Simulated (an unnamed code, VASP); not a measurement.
# Cross-check of RbH between VASP and the unnamed code

Aim: how closely do two programs agree when they are given the same cell, functional and k mesh? The cell is taken from a series of VASP runs on this material, whose earlier steps may have relaxed, scaled or displaced it; both programs get it as it stands.

Calculated with the unnamed code; plane waves, with VASP 6.6.1 beside it; band structure at PBE0.

## (1) The starting structure

The structure is cubic, space group Fm-3m (No. 225). Conventional cell: a = 6.026 Å, b = 6.026 Å, c = 6.026 Å, α = 90.00°, β = 90.00°, γ = 90.00°. Nearest to Rb lie 6 H at 3.01 Å. H has 6 Rb at 3.01 Å nearest. Farther neighbours are not listed.

As a file:

```cif
data_structure
_symmetry_space_group_name_H-M 'P 1'
_symmetry_Int_Tables_number 1
_cell_length_a 4.2607
_cell_length_b 4.2607
_cell_length_c 4.2607
_cell_angle_alpha 60.000
_cell_angle_beta 60.000
_cell_angle_gamma 60.000
_cell_volume 54.69
loop_
_atom_site_label
_atom_site_type_symbol
_atom_site_fract_x
_atom_site_fract_y
_atom_site_fract_z
_atom_site_occupancy
Rb1 Rb 0.00000 0.00000 0.00000 1
H2 H 0.50000 0.50000 0.50000 1
```

## (2) VASP: band structure, PBE0

Levels along a path test the potential and the projectors away from the mesh points.

Lines of VASP's logs that name or quote its potential files are left out.

The run reads the wave functions of an earlier VASP run, which isn't shown here.

Contents of INCAR:

```
SYSTEM = RbH
PREC = Accurate
ENCUT = 357
EDIFF = 1E-06
NELM = 100
ISMEAR = 0
SIGMA = 0.03
LREAL = .FALSE.
ALGO = Normal
LHFCALC = .TRUE.
AEXX = 0.25
GGA = PE
LASPH = .TRUE.
NBANDS = 11
PRECFOCK = Fast
HFRCUT = -1
LORBIT = 11
LWAVE = .FALSE.
LCHARG = .FALSE.
KPAR = 4
```

Contents of POSCAR:

```
RbH
1.0
    0.0000000000      3.0127650000      3.0127650000
    3.0127650000      0.0000000000      3.0127650000
    3.0127650000      3.0127650000      0.0000000000
Rb H
1 1
Direct
    0.0000000000      0.0000000000      0.0000000000
    0.5000000000      0.5000000000      0.5000000000
```

Contents of KPOINTS:

```
Automatic mesh
0
Gamma
4 4 4
0 0 0
```

Contents of KPOINTS_OPT:

```
Line mode
10
Line-mode
Reciprocal
  0.00000000   0.00000000   0.00000000 GAMMA
  0.50000000   0.00000000   0.50000000 X

  0.50000000   0.00000000   0.50000000 X
  0.50000000   0.25000000   0.75000000 W

  0.50000000   0.25000000   0.75000000 W
  0.37500000   0.37500000   0.75000000 K

  0.37500000   0.37500000   0.75000000 K
  0.00000000   0.00000000   0.00000000 GAMMA

  0.00000000   0.00000000   0.00000000 GAMMA
  0.50000000   0.50000000   0.50000000 L

  0.50000000   0.50000000   0.50000000 L
  0.62500000   0.25000000   0.62500000 U

  0.62500000   0.25000000   0.62500000 U
  0.50000000   0.25000000   0.75000000 W

  0.50000000   0.25000000   0.75000000 W
  0.50000000   0.50000000   0.50000000 L

  0.50000000   0.50000000   0.50000000 L
  0.37500000   0.37500000   0.75000000 K

  0.62500000   0.25000000   0.62500000 U
  0.50000000   0.00000000   0.50000000 X
```

The projector-augmented-wave data sets are Rb_sv and H (PBE family, release 64).

Launch:

```sh
$ mpirun -np 4 vasp_std
```

Numbers of over 12 decimals in the logs are rounded to 6 here.

Output:

```text
[banner, memory and clock lines left out]
running    4 mpi-ranks, on    1 nodes
 distrk:  each k-point on    1 cores,    4 groups
 distr:  one band on    1 cores,    1 groups

 POSCAR found type information on POSCAR RbH
 POSCAR found :  2 types and       2 ions
 LDA part: xc-table for (Slater+PW92), standard interpolation
 found WAVECAR, reading the header
 POSCAR, INCAR and KPOINTS ok, starting setup
 FFT: planning ... GRIDC
 FFT: planning ... GRID_SOFT
 FFT: planning ... GRID
 HFRCUT set to (new)   9.419020
 reading WAVECAR
 the WAVECAR file was read successfully
 initial charge from wavefunction
 entering main loop
       N       E                     dE             d eps       ncg     rms          rms(c)
DAV:   1    -0.562267953322E+01   -0.56227E+01   -0.35429E-01   212   0.335E+00    0.659E-01
DAV:   2    -0.562735085464E+01   -0.46713E-02   -0.15534E-02   200   0.609E-01    0.550E-01
DAV:   3    -0.562191361739E+01    0.54372E-02   -0.22579E-03   182   0.260E-01    0.291E-01
DAV:   4    -0.562074684557E+01    0.11668E-02   -0.23521E-03   176   0.219E-01    0.133E-01
DAV:   5    -0.562079710440E+01   -0.50259E-04   -0.84094E-04   194   0.137E-01    0.718E-02
DAV:   6    -0.562088362374E+01   -0.86519E-04   -0.16331E-04   203   0.684E-02    0.484E-02
DAV:   7    -0.562091773056E+01   -0.34107E-04   -0.27152E-05   200   0.316E-02    0.324E-02
DAV:   8    -0.562093197354E+01   -0.14243E-04   -0.59329E-06   191   0.165E-02    0.218E-02
DAV:   9    -0.562093896980E+01   -0.69963E-05   -0.22814E-06   197   0.102E-02    0.144E-02
DAV:  10    -0.562094248623E+01   -0.35164E-05   -0.10930E-06   191   0.691E-03    0.957E-03
DAV:  11    -0.562094423355E+01   -0.17473E-05   -0.54721E-07   191   0.479E-03    0.635E-03
DAV:  12    -0.562094509861E+01   -0.86506E-06   -0.27926E-07   179   0.330E-03
   1 F= -.56209451E+01 E0= -.56209451E+01  d E =-.200405E-11
 Start KPOINTS_OPT (optional k-point list driver)
k-point batch [1-8\100]
       N       E                     dE             ncg
DAV:   1    -0.825484636864E+03   -0.15121E+04      176
DAV:   2    -0.114329636273E+04   -0.31781E+03      191
DAV:   3    -0.116121731084E+04   -0.17921E+02      242
DAV:   4    -0.116186701328E+04   -0.64970E+00      231
DAV:   5    -0.116187590432E+04   -0.88910E-02      230
DAV:   6    -0.116187602347E+04   -0.11914E-03      248
DAV:   7    -0.116187602739E+04   -0.39235E-05      192
DAV:   8    -0.116187602746E+04   -0.66545E-07      141
[...]
k-point batch [97-100\100]
       N       E                     dE             ncg
DAV:   1     0.700979735487E+03   -0.15373E+04       88
DAV:   2     0.584895583504E+03   -0.11608E+03      106
DAV:   3     0.579102993095E+03   -0.57926E+01      108
DAV:   4     0.578862236936E+03   -0.24076E+00      144
DAV:   5     0.578858750225E+03   -0.34867E-02      141
DAV:   6     0.578858734964E+03   -0.15260E-04      122
DAV:   7     0.578858734800E+03   -0.16471E-06      138
```

Hardware: 4 MPI ranks of AMD EPYC 7R43 (Zen 3), shared host.

Parts of OUTCAR (step 2):

```text
ion  position               nearest neighbor table
   1  0.000  0.000  0.000-   2 3.01   2 3.01   2 3.01   2 3.01   2 3.01   2 3.01
   2  0.500  0.500  0.500-   1 3.01   1 3.01   1 3.01   1 3.01   1 3.01   1 3.01

  LATTYP: Found a face centered cubic cell.
 ALAT       =     6.0255300000

 Subroutine GETGRP returns: Found 48 space group operations
 (whereof 48 operations were pure point group operations)

The static configuration has the point symmetry O_h .

 Found      8 irreducible k-points:

   k-points           NKPTS =      8   k-points in BZ     NKDIM =     64   number of bands    NBANDS=     11

   dimension x,y,z NGX =    28 NGY =   28 NGZ =   28
   dimension x,y,z NGXF=    56 NGYF=   56 NGZF=   56

   ENCUT  =  357.0 eV  26.24 Ry    5.12 a.u.   6.56  6.56  6.56*2*pi/ulx,y,z

   NELECT =      10.0000    total number of electrons

 k-points in reciprocal lattice and weights: Automatic mesh
   0.00000000  0.00000000  0.00000000       0.016
   0.25000000  0.00000000  0.00000000       0.125
   0.50000000  0.00000000  0.00000000       0.062
   0.25000000  0.25000000  0.00000000       0.094
   0.50000000  0.25000000  0.00000000       0.375
  -0.25000000  0.25000000  0.00000000       0.188
   0.50000000  0.50000000  0.00000000       0.047
  -0.25000000  0.50000000  0.25000000       0.094

  exchange ACFDT corr.  =         0.00000000  see jH, gK, PRB 81, 115126

 average (electrostatic) potential at core
       1 -34.8156       2 -29.4842

 E-fermi :  -2.0399

 k-point     1 :       0.0000    0.0000    0.0000
  band No.  band energies     occupation
      1     -30.1673      2.00000
      2     -12.8714      2.00000
      3     -12.8714      2.00000
      4     -12.8714      2.00000
      5      -4.1648      2.00000
      6       6.5485      0.00000
      7       6.6954      0.00000
      8       6.6954      0.00000
      9       6.6954      0.00000
     10       8.6424      0.00000
    ...

 k-point     2 :       0.2500    0.0000    0.0000
  band No.  band energies     occupation
      1     -30.1464      2.00000
      2     -13.1548      2.00000
      3     -12.9008      2.00000
      4     -12.9008      2.00000
      5      -3.2899      2.00000
      6       4.2376      0.00000
      7       6.6289      0.00000
      8       6.6289      0.00000
      9       6.7600      0.00000
     10       8.3358      0.00000
    ...

 k-point     3 :       0.5000    0.0000    0.0000
  band No.  band energies     occupation
      1     -30.1250      2.00000
      2     -13.4130      2.00000
      3     -12.9291      2.00000
      4     -12.9291      2.00000
      5      -2.1743      2.00000
      6       2.4557      0.00000
      7       6.0428      0.00000
      8       6.0428      0.00000
      9       7.7711      0.00000
     10      10.1004      0.00000
    ...

  energy-cutoff  :      357.00
  volume of cell :       54.69
      direct lattice vectors                 reciprocal lattice vectors
     0.000000000  3.012765000  3.012765000    -0.165960505  0.165960505  0.165960505
     3.012765000  0.000000000  3.012765000     0.165960505 -0.165960505  0.165960505
     3.012765000  3.012765000  0.000000000     0.165960505  0.165960505 -0.165960505

 POSITION                                       TOTAL-FORCE (eV/Angst)
 -----------------------------------------------------------------------------------
      0.00000      0.00000      0.00000         0.000000      0.000000      0.000000
      3.01276      3.01276      3.01276         0.000000      0.000000     -0.000000
 -----------------------------------------------------------------------------------
    total drift:                                0.000000     -0.000000     -0.000000

  FREE ENERGIE OF THE ION-ELECTRON SYSTEM (eV)
  ---------------------------------------------------
  free  energy   TOTEN  =        -5.6209450986 eV

  energy  without entropy=       -5.6209450986  energy(sigma->0) =       -5.62094510

 total charge
# of ion       s       p       d       tot
------------------------------------------
    1        1.946   5.409   0.020   7.376
    2        0.495   0.000   0.000   0.495
--------------------------------------------------
tot          2.441   5.410   0.020   7.871

[... 3 further parts left out ...]
```

## (3) the unnamed code: band structure, PBE0

The unnamed code runs on its default PAW (the set named soft_2) files.

The same cell, functional, mesh and smearing now go to the unnamed code, which takes its cutoff from its data sets.

Contents of input.yaml:

```yaml
crystal:
  lattice:
    - [0.0, 3.012765, 3.012765]
    - [3.012765, 0.0, 3.012765]
    - [3.012765, 3.012765, 0.0]
  atoms:
    - { symbol: Rb, position: [0.0, 0.0, 0.0] }
    - { symbol: H, position: [0.5, 0.5, 0.5] }
hamiltonian:
  xc: pbe0
  pseudopotentials: { kind: paw }
kpoints:
  mp_grid: { grid: [4, 4, 4] }
  band_path:
    path:
      - [0.0, 0.0, 0.0]
      - [0.5, 0.0, 0.5]
      - [0.5, 0.22222, 0.72222]
      - [0.40278, 0.34722, 0.75]
      - [0.125, 0.125, 0.25]
      - [0.27778, 0.27778, 0.27778]
      - [0.5, 0.5, 0.5]
      - [0.55556, 0.38889, 0.55556]
      - [0.58333, 0.25, 0.66667]
      - [0.5, 0.30556, 0.69444]
      - [0.48611, 0.48611, 0.52778]
      - [0.625, 0.25, 0.625]
      - [0.5, 0.0, 0.5]
    npoints: 1
scf:
  occupations: { method: gaussian, width: 0.03 }
  n_extra_bands: 7
output:
  forces: true
  stress: true
  eigenvalues: true
```

Launch:

```sh
$ dft run input.yaml --threads 4 --pin off --max-ram 9216MiB --backend cpu --events-out ev --progress --plain --runs-dir out
```

Output:

```text
Warning: output.stress: scf.convergence.dr2_threshold = 1e-7 eV (the SCF's general default) is looser than the 2e-10 eV advised for a printed stress (1e-10 eV for each atom of the cell: 2). What an SCF threshold leaves in a stress goes as its square root, and in the free energy as the threshold itself, and one threshold admits the most on a small cell: [figures from the program's tests cut] Set scf.convergence.dr2_threshold to 2e-10 eV or tighter. The threshold is an SCF's pass mark: one that does not reach it within its budget of iterations ends unconverged, or closes short of it on a stop that the run arms, and scf.convergence.dr2_threshold's page says what that costs each kind of run
Warning: output.stress: scf.exx.energy_threshold = 1e-6 eV is looser than the 2e-8 eV advised for a stress under a hybrid functional (1e-8 eV for each atom of the cell: 2). Every SCF of the exchange loop can meet its threshold on dr2 while the loop round them stops early: no threshold on dr2 bounds what that leaves in the stress. Set scf.exx.energy_threshold to 2e-8 eV or tighter. The threshold is the loop's pass mark: a loop that does not reach it within its budget of cycles ends unconverged, and scf.exx.energy_threshold's page has the law
scf.n_extra_bands = 7 over 5 filled bands (N_el = 10.0): the run solves 12 bands
Engine: dft, aarch64-unknown-linux-gnu
Pseudopotentials: kind: paw
Pseudopotential: Rb, paw, valence charge 9, recommended cutoff 420 eV (normal), Rb.paw
Pseudopotential: H, paw, valence charge 1, recommended cutoff 420 eV (normal), H.paw
Functional definition: PBE0
  parameter a = 0.25
  parameter kappa = 0.804
  parameter beta = 0.066725
  exchange = (1 - a)*pbe_x(kappa = kappa, mu = beta*pi^2/3) + a*exact_x
  correlation = pbe_c(beta = beta)
Crystal: 2 atoms, lattice volume = 54.692 Å³
Basis set: ecut = 420 eV, 1067 PW (Γ), exchange–correlation on 60×60×60 points (8 copies of the dense FFT grid, shifted against one another)
Bands: 12, of which v1, the nominal top of the filled ones, is band 5 counted from 1 (4 counted from 0)
Symmetry: 48 space group operations
Space group: Fm-3m (ITA 225), of the structure as read, at distance tolerance 3.8e-5 Å
k-points: 8 of 64
Non-local potential: Rb, projectors of the file, l = 0: 3, l = 1: 2, l = 2: 2
Non-local potential: H, projectors of the file, l = 0: 2, l = 1: 1
PAW form: soft (Blöchl's): semilocal exchange-correlation on the pseudo side does not see the compensation charge
PAW frozen core: Rb, regenerated for the run's functional, and the local potential with it (the file was generated under x = pbe(κ = 0.804, μ = 0.219515), c = pbe(β = 0.066725))
PAW one-centre angular grid: Rb, 110 points (default); XC on 64 Gauss nodes
PAW one-centre angular grid: H, 110 points (default); XC on 64 Gauss nodes
Initial density: superposition of atomic densities (neutral atoms: chi_scale 0, normalization atom), corrected by the library's trained network
Initial wavefunctions: pseudopotential atomic-orbital guess
Functional: x = pbe(κ = 0.804, μ = 0.219515), c = pbe(β = 0.066725), warm-up for x = 0.75 pbe(κ = 0.804, μ = 0.219515) + 0.25 exact, c = pbe(β = 0.066725)
SCF iter   1: F=—  HF=-3283.540873 eV  |F-HF|=—  |Δ(HF+E_count)|=         —  Δρ=9.22e-4  dr2=4.93e-4  ethr=1.77e-3  ⟨swp⟩=2.0  Hψ=725  notcnv=0
preconditioner: auto → none  [insulator: Δε(μ)=2.922 eV  Ē_g=15.709 eV  σ=0.030 eV  W_gap=1.00  n_scr=8 (ndim 8)  ℏωp=14.2 eV  f_vac=0.024  D(μ)=0.00/eV (n_scr^D=0)]
iter 2 solved again at ethr=1.42e-7 eV; its pass at ethr=4.93e-6 eV (dr2=1.42e-5 eV) is discarded
SCF iter   2: F=-3283.540784 eV  HF=-3283.540759 eV  |F-HF|=2.53e-5  |Δ(HF+E_count)|=   1.14e-4  Δρ=2.05e-4  dr2=1.32e-5  ethr=1.42e-7  ⟨swp⟩=2.6  Hψ=323  notcnv=0
SCF 1 stopped early in 2 iterations: F = -3283.540784 eV  dr2 = 1.32e-5
  greatest PAW one-centre occupation: 0.973 electrons in one spin orbital (limit 2), on the Rb atom at site 0 (counted from 0), in its partial waves of l = 0
Initial density: handed on by an earlier stage of this run
Initial wavefunctions: those handed on with the density
Functional: x = 0.75 pbe(κ = 0.804, μ = 0.219515) + 0.25 exact, c = pbe(β = 0.066725)
Frozen-core exchange: fock
SCF iter   1: F=—  HF=-3285.931997 eV  |F-HF|=—  |Δ(HF+E_count)|=         —  Δρ=1.45e-3  dr2=8.85e-4  ethr=1.32e-6  ⟨swp⟩=7.1  Hψ=482  notcnv=0
preconditioner: auto → none  [insulator: Δε(μ)=4.611 eV  Ē_g=18.244 eV  σ=0.030 eV  W_gap=1.00  n_scr=8 (ndim 8)  ℏωp=14.2 eV  f_vac=0.025  D(μ)=0.00/eV (n_scr^D=0)]
SCF iter   2: F=—  HF=-3285.931975 eV  |F-HF|=—  |Δ(HF+E_count)|=   2.21e-5  Δρ=7.31e-4  dr2=3.38e-4  ethr=1.32e-6  ⟨swp⟩=3.0  Hψ=160  notcnv=0
SCF iter   3: F=—  HF=-3285.933472 eV  |F-HF|=—  |Δ(HF+E_count)|=   1.50e-3  Δρ=2.40e-4  dr2=4.81e-5  ethr=1.32e-6  ⟨swp⟩=3.2  Hψ=173  notcnv=0
SCF iter   4: F=—  HF=-3285.933474 eV  |F-HF|=—  |Δ(HF+E_count)|=   1.64e-6  Δρ=2.51e-5  dr2=4.60e-6  ethr=4.00e-7  ⟨swp⟩=3.0  Hψ=148  notcnv=0
SCF iter   5: F=-3285.933499 eV  HF=-3285.933499 eV  |F-HF|=1.08e-7  |Δ(HF+E_count)|=   2.55e-5  Δρ=2.87e-5  dr2=1.02e-6  ethr=3.34e-9  ⟨swp⟩=3.8  Hψ=255  notcnv=0  defer=1
SCF 2 stopped early in 5 iterations: F = -3285.933499 eV  dr2 = 1.02e-6
hybrid outer 1: dexx = +1.727e-3 eV, tail = 3.02e-6 eV
Frozen-core exchange: fock
SCF iter   1: F=—  HF=-3285.933507 eV  |F-HF|=—  |Δ(HF+E_count)|=         —  Δρ=1.56e-5  dr2=1.35e-7  ethr=1.51e-7  ⟨swp⟩=4.4  Hψ=254  notcnv=0
preconditioner: auto → none  [insulator: Δε(μ)=4.632 eV  Ē_g=18.264 eV  σ=0.030 eV  W_gap=1.00  n_scr=8 (ndim 8)  ℏωp=14.2 eV  f_vac=0.034  D(μ)=0.00/eV (n_scr^D=0)]
SCF iter   2: F=-3285.933507 eV  HF=-3285.933507 eV  |F-HF|=7.36e-9  |Δ(HF+E_count)|=   1.74e-9  Δρ=5.82e-6  dr2=1.13e-8  ethr=1.30e-9  ⟨swp⟩=3.0  Hψ=174  notcnv=0
SCF 3 converged in 2 iterations: F = -3285.933507 eV  dr2 = 1.13e-8
  Residual-converged pass: ⟨swp⟩=3.0  Hψ=184  notcnv=0  max |occ|·‖R‖ = 2.3e-6 eV (tolerance 2.4e-6 eV)  dr2=1.14e-8  dr2_onsite=1.54e-9  max |Δocc| = 0.0e0
hybrid outer 2: dexx = +2.867e-8 eV, tail = 2.62e-8 eV, Δε = 1.51e-3 eV (about 2.13e-4 eV left of the loop's levels)
NSCF: frozen V_eff on 13 k-points
hybrid SCF converged: 2 outer / 7 inner (+2 warm-up), last move |dexx| = 2.87e-8 eV, tail = 2.62e-8 eV
Stability not checked: this state was not tested for a lower state beside it, because the functional holds exact exchange (a hybrid, or Hartree-Fock), whose exchange loop this test does not read (fock_operator; see scf.lower_state_search)
Free energy (F): -3285.933507 eV
Frozen-core exchange: fock
Harris-Foulkes:  -3285.933507 eV  (|F-HF|=7.36e-9)
Internal energy: -3285.933507 eV  (E = F + TS)
E sigma→0 (E₀):  -3285.933507 eV
Fermi energy:    3.393888 eV
--- Per-component energies (eV) ---
  E_band       = -111.804897
  E_kinetic    = 205.696078
  E_local      = -577.791357  (includes V_loc(G=0)·N_el)
  E_nonlocal   = 173.780687
  E_hartree    = 145.822119
  E_xc         = -107.754895
  E_vxc        = -114.814013  (∫ρ·V_xc dr)
  E_exx        = -25.654660  (= α·E_x^exact, valence–valence)
  E_paw        = -2627.011302  (= ΣΔE_a)
  E_vpaw       = -39.010565  (= ΣTr[D̂ρ^β])
  E_aug_tail   = -0.001052  (compensation charges beyond the density's cutoff)
  E_ewald      = -472.665779
  E_core_change = -0.353347  (= ΣΔE_core)
  E_smearing   = -0.000000  (= −TS)
  E_closure    = -0.000000  (closes the sum)
  Σ components = -3285.933507   (vs F -3285.933507, Δ=0.00e0)
--- Forces (eV/Å), atoms counted from 1 ---
  atom   1  Rb     0.00000000    -0.00000000     0.00000000
  atom   2  H      0.00000000    -0.00000000    -0.00000000
  max |Σ_I F_I| component: 9.78e-31 eV/Å
--- Stress (GPa, compression-positive) ---
       -0.030922       0.000000       0.000000
        0.000000      -0.030922      -0.000000
        0.000000       0.000000      -0.030922
  P = ⅓ Tr σ = -0.0309 GPa (-0.309 kbar)
--- Band table (eV; the first three rows and the last of 8) ---
  k-point 0: bands = [... 1 lower, -9.6280, -9.6280, -9.6280, -0.9086, 9.7967, 9.9483, 9.9483, 9.9483, ... 3 higher]
  k-point 1: bands = [... 1 lower, -9.9110, -9.6570, -9.6570, -0.0337, 7.4867, 9.8806, 9.8806, 10.0022, ... 3 higher]
  k-point 2: bands = [... 1 lower, -10.1681, -9.6856, -9.6856, 1.0782, 5.7096, 9.2971, 9.2971, 11.0100, ... 3 higher]
  k-point 7: bands = [... 1 lower, -9.9374, -9.9374, -9.8243, 0.6531, 7.8272, 7.8272, 9.1866, 13.1671, ... 3 higher]
```

Run time: 9.8 s. Hardware: 4 threads of Arm Neoverse V1, shared host; peak memory 0.51 GiB; 34 s of CPU time.

## (4) Side by side

Known differences besides the potentials themselves: exact exchange at q = 0 is treated differently, which shows on coarse meshes; VASP keeps PBE cores, the unnamed code makes them for the functional; the cutoff is 420 eV in the unnamed code and 357 eV in VASP; VASP takes a coarser grid for exact exchange (PRECFOCK = Fast). Total energies have different zeros and are not compared.

Both answers:

| quantity | unnamed code | VASP | difference |
| --- | --- | --- | --- |
| gap over the path points (eV) | 4.631 | 4.630 | +0.001 |

Levels at points of the path, from each program's valence-band top (eV; 1 filled, then empty):

| k (reciprocal lattice) | unnamed code | VASP |
| --- | --- | --- |
| 0.000 0.000 0.000 | -1.99 8.72 8.87 8.87 | -1.99 8.72 8.87 8.87 |
| 0.500 0.000 0.500 | -0.79 6.42 7.20 10.92 | -0.79 6.41 7.19 10.93 |
| 0.500 0.222 0.722 | -0.44 6.68 6.82 8.16 | -0.43 6.68 6.81 8.17 |
| 0.403 0.347 0.750 | -0.46 6.27 6.96 9.13 | -0.45 6.27 6.95 9.14 |
| 0.125 0.125 0.250 | -1.39 7.28 7.81 9.29 | -1.39 7.28 7.81 9.29 |
| 0.278 0.278 0.278 | -0.94 6.09 8.71 8.71 | -0.95 6.10 8.71 8.71 |
| 0.500 0.500 0.500 | 0.00 4.63 8.22 8.22 | 0.00 4.63 8.22 8.22 |
| 0.556 0.389 0.556 | -0.14 5.12 7.51 8.57 | -0.14 5.12 7.50 8.57 |
| 0.583 0.250 0.667 | -0.45 6.32 6.94 8.90 | -0.45 6.32 6.93 8.91 |
| 0.500 0.306 0.694 | -0.38 6.30 6.85 8.48 | -0.37 6.30 6.85 8.49 |

Among the levels compared at these points, filled levels agree within 4 meV and empty ones within 15 meV.

## (5) Results

```
difference in gap over the path points (band structure, PBE0) : 0.0011 eV
```

**Reading.** The difference in gap over the path points is 0.0011 eV (band structure, PBE0), within the 0.08 eV picked in this series as the mark of a large difference. 1 further run of this series is not shown here. Such differences can come from data sets, numerical settings and the points named under the comparisons, not from the functional's error against experiment.

[Lines on the potential files, build, host, timing and source positions are cut from VASP's logs without a mark.]

[Logs are printed without paths, hosts, clocks, repeated set-up lines and the standing remarks that a program may print on its own settings, such as how far it seeks lower states.]

[Hosts, paths, dates, database ids (printed as entryN), source tags and the programs' standing remarks are cut or masked in the printed files.]
